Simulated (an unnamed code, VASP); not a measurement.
# Os (Osmium) in two plane-wave programs

One calculation is typed for both programs; each brings its own data sets. How far apart do they land? The cell is taken from a series of runs on this material, whose earlier steps may have relaxed, scaled, displaced or heated it; both programs get it as it stands.

Method: plane waves, with VASP 6.6.1 beside it; PBE, in the unnamed code.

### 1. The structure

The structure is hexagonal, space group P6_3/mmc (No. 194). The conventional cell has a = 2.735 Å, b = 2.735 Å, c = 4.319 Å, α = 90.00°, β = 90.00°, γ = 120.00°. Nearest to Os lie 12 Os at 2.68 to 2.74 Å.

### 2. VASP: single point, PBE

With cell and atoms fixed, the geometry can't cause a difference; cores, projectors, grids and the points listed under the comparison can.

Lines of VASP's logs that name or quote its potential files are left out.

INCAR reads:

```
SYSTEM = Os
PREC = Accurate ; ENCUT = 520
EDIFF = 1E-6 ; ISMEAR = -1
SIGMA = 0.08 ; LREAL = .FALSE.
LASPH = .TRUE. ; NELM = 60
ALGO = Normal ; ISIF = 2
LWAVE = .FALSE. ; LCHARG = .FALSE.
GGA = PE ; NBANDS = 42
```

POSCAR reads:

```
Os
1.0
    5.4704000000      0.0000000000      0.0000000000
   -1.3676000000      2.3687526844      4.3190000000
    1.3676000000     -2.3687526844      4.3190000000
Os
8
Direct
    0.1666666667      0.4583333333      0.7916666667
    0.1666666667      0.9583333333      0.2916666667
    0.6666666667      0.4583333333      0.7916666667
    0.6666666667      0.9583333333      0.2916666667
    0.3333333333      0.5416666667      0.2083333333
    0.3333333333      0.0416666667      0.7083333333
    0.8333333333      0.5416666667      0.2083333333
    0.8333333333      0.0416666667      0.7083333333
```

KPOINTS reads:

```
regular mesh
0
G
  6 6 6
  0 0 0
```

PAW data sets: Os (PBE family, release 64).

On the command line:

```console
$ mpirun -np 1 vasp_std > vasp.out
```

Numbers of over 12 decimals in the logs are rounded to 6 here.

Log:

```text
[banner, memory and clock lines left out]
POSCAR found type information on POSCAR Os
 POSCAR found :  1 types and       8 ions
 LDA part: xc-table for (Slater+PW92), standard interpolation
 POSCAR, INCAR and KPOINTS ok, starting setup
 FFT: planning ... GRIDC
 FFT: planning ... GRID_SOFT
 FFT: planning ... GRID
 WAVECAR not read
 entering main loop
N       E                     dE             d eps       ncg     rms          rms(c)
DAV:   1     0.522817975736E+03    0.52282E+03   -0.29777E+04  3864   0.148E+03
DAV:   2    -0.431066200368E+02   -0.56592E+03   -0.53699E+03  3894   0.521E+02
DAV:   3    -0.929800850861E+02   -0.49873E+02   -0.45699E+02  5090   0.107E+02
DAV:   4    -0.955609127044E+02   -0.25808E+01   -0.25181E+01  5234   0.279E+01
DAV:   5    -0.956341067849E+02   -0.73194E-01   -0.72844E-01  5128   0.398E+00    0.466E+01
DAV:   6    -0.913484397535E+02    0.42857E+01   -0.52901E+00  5210   0.113E+01    0.217E+01
DAV:   7    -0.900525115970E+02    0.12959E+01   -0.41523E+00  5640   0.967E+00    0.705E-01
DAV:   8    -0.900285095111E+02    0.24002E-01   -0.55305E-02  5294   0.126E+00    0.433E-01
DAV:   9    -0.900237884548E+02    0.47211E-02   -0.45886E-03  5242   0.421E-01    0.131E-01
DAV:  10    -0.900240196127E+02   -0.23116E-03   -0.22549E-04  5670   0.675E-02    0.479E-02
DAV:  11    -0.900238385993E+02    0.18101E-03   -0.51096E-05  4858   0.360E-02    0.100E-02
DAV:  12    -0.900238351277E+02    0.34717E-05   -0.21200E-06  3846   0.893E-03    0.319E-03
DAV:  13    -0.900238353312E+02   -0.20359E-06   -0.33758E-07  2960   0.367E-03
   1 F= -.90023835E+02 E0= -.89982205E+02  d E =-.832610E-01
```

Parts of OUTCAR (step 2):

```text
 ion  position               nearest neighbor table
   1  0.167  0.458  0.792-   5 2.68   6 2.68   6 2.68   5 2.68   8 2.68   7 2.68   2 2.74   2 2.74
                             4 2.74   4 2.74   3 2.74   3 2.74
   2  0.167  0.958  0.292-   5 2.68   6 2.68   5 2.68   6 2.68   8 2.68   7 2.68   1 2.74   1 2.74
                             3 2.74   3 2.74   4 2.74   4 2.74
   3  0.667  0.458  0.792-   7 2.68   8 2.68   8 2.68   7 2.68   6 2.68   5 2.68   4 2.74   4 2.74
                             2 2.74   2 2.74   1 2.74   1 2.74
   4  0.667  0.958  0.292-   7 2.68   8 2.68   7 2.68   8 2.68   6 2.68   5 2.68   3 2.74   3 2.74
                             1 2.74   1 2.74   2 2.74   2 2.74
   5  0.333  0.542  0.208-   1 2.68   2 2.68   1 2.68   2 2.68   4 2.68   3 2.68   6 2.74   6 2.74
                             8 2.74   8 2.74   7 2.74   7 2.74
   6  0.333  0.042  0.708-   1 2.68   2 2.68   2 2.68   1 2.68   4 2.68   3 2.68   5 2.74   5 2.74
                             7 2.74   7 2.74   8 2.74   8 2.74
   7  0.833  0.542  0.208-   3 2.68   4 2.68   3 2.68   4 2.68   2 2.68   1 2.68   8 2.74   8 2.74
                             6 2.74   6 2.74   5 2.74   5 2.74
   8  0.833  0.042  0.708-   3 2.68   4 2.68   4 2.68   3 2.68   2 2.68   1 2.68   7 2.74   7 2.74
                             5 2.74   5 2.74   6 2.74   6 2.74

   4 primitive cells build up your supercell.

   4 primitive cells build up your supercell.

----------------------------------------------------------------------------------------

  volume of cell :      27.9829

  direct lattice vectors                    reciprocal lattice vectors
     2.735200000  0.000000000  0.000000000     0.365603978  0.211081555  0.000000000
    -1.367600000  2.368752684  0.000000000     0.000000000  0.422163110  0.000000000
     0.000000000  0.000000000  4.319000000     0.000000000  0.000000000  0.231535078

[...]
3       2.4066      2.00000
      4       2.9852      2.00000
      5       3.2383      2.00000
      6       3.4336      2.00000
      7       3.4945      2.00000
      8       3.7951      2.00000
      9       3.9058      2.00000
     10       3.9295      2.00000
     11       4.2334      2.00000
     12       4.4842      2.00000
     13       4.5439      2.00000
     14       4.9086      2.00000
     15       5.0721      2.00000
     16       5.1106      2.00000
     17       5.8484      2.00000
     18       5.9309      2.00000
     19       5.9875      2.00000
     20       6.0156      2.00000
     21       6.4827      2.00000
     22       6.5716      2.00000
     23       6.8770      2.00000
     24       6.9488      2.00000
     25       7.0008      2.00000
     26       7.0892      2.00000
     27       7.1979      2.00000
     28       7.8431      2.00000
     29       8.0778      2.00000
     30       8.9091      1.99794
     31       9.0147      1.99229
     32       9.2227      1.90092
     33       9.3050      1.74553
     34       9.8659      0.01230
     35       9.9516      0.00423
     36      10.0507      0.00123
     37      10.4554      0.00001
     38      10.7155      0.00000
     39      11.3093      0.00000
     40      11.3719      0.00000
     41      11.5529      0.00000
     42      11.7615      0.00000

 k-point    21 :       0.0000    0.5000    0.1667
  band No.  band energies     occupation
      1       0.7271      2.00000
      2       1.6826      2.00000
      3       2.4094      2.00000
      4       2.5549      2.00000
      5       2.6231      2.00000
      6       2.8943      2.00000
      7       3.3490      2.00000
      8       3.3574      2.00000
      9       3.8170      2.00000
     10       3.9461      2.00000
     11       4.0367      2.00000
     12       4.7889      2.00000
     13       4.8352      2.00000
     14       5.0817      2.00000
     15       5.1972      2.00000
     16       5.4364      2.00000
     17       5.6302      2.00000
     18       5.8626      2.00000
     19       5.9221      2.00000
     20       6.5116      2.00000
     21       6.5891      2.00000
     22       6.7276      2.00000
     23       6.9896      2.00000
     24       7.0154      2.00000
     25       7.1064      2.00000
     26       7.3707      2.00000
     27       7.5447      2.00000
     28       7.6429      2.00000
     29       7.9119      2.00000
     30       9.1913      1.93206
     31       9.2283      1.89415
     32       9.5432      0.51772
     33       9.8967      0.00838
     34      10.0889      0.00076
     35      10.1373      0.00042
     36      10.1871      0.00022
     37      10.7696      0.00000
     38      11.0183      0.00000
     39      11.0762      0.00000
     40      11.7828      0.00000
     41      11.8279      0.00000
     42      12.1532      0.00000

 k-point    22 :       0.1667    0.5000    0.1667
  band No.  band energies     occupation
      1       1.2857      2.00000
      2       1.5424      2.00000
      3       2.4682      2.00000
      4       2.9890      2.00000
      5       3.2008      2.00000
      6       3.2836      2.00000
      7       3.2895      2.00000
      8       3.7453      2.00000
      9       4.0378      2.00000
     10       4.1406      2.00000
     11       4.1554      2.00000
     12       4.2879      2.00000
     13       4.6439      2.00000
     14       5.0097      2.00000
     15       5.1537      2.00000
     16       5.1546      2.00000
     17       5.7439      2.00000
     18       5.9001      2.00000
     19       5.9094      2.00000
     20       6.0558      2.00000
     21       6.3811      2.00000
     22       6.4273      2.00000
     23       6.7162      2.00000
     24       6.7755      2.00000
     25       7.0741      2.00000
     26       7.1263      2.00000
     27       7.3299      2.00000
     28       7.8530      2.00000
     29       7.8810      2.00000
     30       8.9380      1.99704
     31       8.9638      1.99591
     32       9.3946      1.38255
     33       9.7250      0.06949
     34       9.7919      0.03071
     35      10.1039      0.00063
     36      10.4718      0.00001
     37      10.5079      0.00000
     38      10.7913      0.00000
     39      11.0848      0.00000
     40      11.5802      0.00000
     41      11.6777      0.00000
     42      11.7312      0.00000

 k-point    23 :       0.3333    0.5000    0.1667
  band No.  band energies     occupation
      1       1.5265      2.00000
      2       2.0070      2.00000
      3       2.0070      2.00000
      4       3.1702      2.00000
      5       3.5534      2.00000
      6       3.5534      2.00000
      7       3.7258      2.00000
      8       3.9488      2.00000
      9       3.9490      2.00000
     10       4.2163      2.00000
     11       4.2163      2.00000
     12       4.2814      2.00000
     13       4.4497      2.00000
     14       4.7428      2.00000
     15       4.7428      2.00000
     16       4.8620      2.00000
     17       5.7831      2.00000
     18       5.7831      2.00000
     19       6.0123      2.00000
     20       6.0124      2.00000
     21       6.0957      2.00000
     22       6.4545      2.00000
     23       6.4545      2.00000
     24       6.5619      2.00000
     25       7.0511      2.00000
     26       7.0511      2.00000
     27       7.2441      2.00000
     28       8.0416      2.00000
     29       8.5020      1.99999
     30       8.5020      1.99999
     31       8.5535      1.99998
     32       9.7581      0.04653
     33      10.0981      0.00068
     34      10.2285      0.00013
     35      10.2285      0.00013
     36      10.3053      0.00005
     37      10.3053      0.00005
     38      10.6193      0.00000
     39      11.0386      0.00000
     40      11.0386      0.00000
     41      11.3303      0.00000
     42      11.3337      0.00000

 [... further k-points ...]

------------------------ aborting loop because EDIFF is reached ----------------------------------------

  FORCE on cell =-STRESS in cart. coord.  units (eV):
  Direction    XX          YY          ZZ          XY          YZ          ZX
  --------------------------------------------------------------------------------------
  augment   131.70681   131.69420   130.00672     0.01113     0.00000     0.00000
  -------------------------------------------------------------------------------------
  Total        5.5888081      5.5061484      6.4800004      0.0715854      0.0000000      0.0000000
  in kB       79.9977514     78.8145673     92.7542063      1.0246674      0.0000000      0.0000000
  external PRESSURE =      83.8555083 kB  Pullay stress =       0.0000000 kB

 VOLUME and BASIS-vectors are now :
 -----------------------------------------------------------------------------
  energy-cutoff  :      520.00
  volume of cell :      111.93
      direct lattice vectors                 reciprocal lattice vectors
     5.470400000  0.000000000  0.000000000     0.182801989  0.105540777  0.000000000
    -1.367600000  2.368752684  4.319000000     0.000000000  0.211081555  0.115767539
     1.367600000 -2.368752684  4.319000000     0.000000000 -0.211081555  0.115767539

 POSITION                                       TOTAL-FORCE (eV/Angst)
 -----------------------------------------------------------------------------------
      1.36760     -0.78958      5.39875        -0.012497     -0.007215      0.000000
      0.00000      1.57917      5.39875        -0.012497     -0.007215      0.000000
      4.10280     -0.78958      5.39875        -0.012497     -0.007215      0.000000
      2.73520      1.57917      5.39875        -0.012497     -0.007215      0.000000
      1.36760      0.78958      3.23925         0.012497      0.007215      0.000000
      2.73520     -1.57917      3.23925         0.012497      0.007215      0.000000
      4.10280      0.78958      3.23925         0.012497      0.007215      0.000000
      5.47040     -1.57917      3.23925         0.012497      0.007215      0.000000
 -----------------------------------------------------------------------------------
    total drift:                               -0.000000      0.000000     -0.000000

  FREE ENERGIE OF THE ION-ELECTRON SYSTEM (eV)
  ---------------------------------------------------
  free  energy   TOTEN  =       -90.0238353312 eV

  energy  without entropy=      -89.9405743015  energy(sigma->0) =      -89.98220482

[... 1 further part left out ...]
```

The run ends at a pressure of 8.39 GPa, with forces up to 0.014 eV/Å.

[end of part 1 of 2]

[Lines on the potential files, build, host, timing and source positions are cut from VASP's logs without a mark.]

[Logs are printed without paths, hosts, clocks, repeated set-up lines and the standing remarks that a program may print on its own settings, such as how far it seeks lower states.]

[Hosts, paths, dates, database ids (printed as entryN), source tags and the programs' standing remarks are cut or masked in the printed files.]

[VASP runs that did not converge can be left out without a line of their own.]
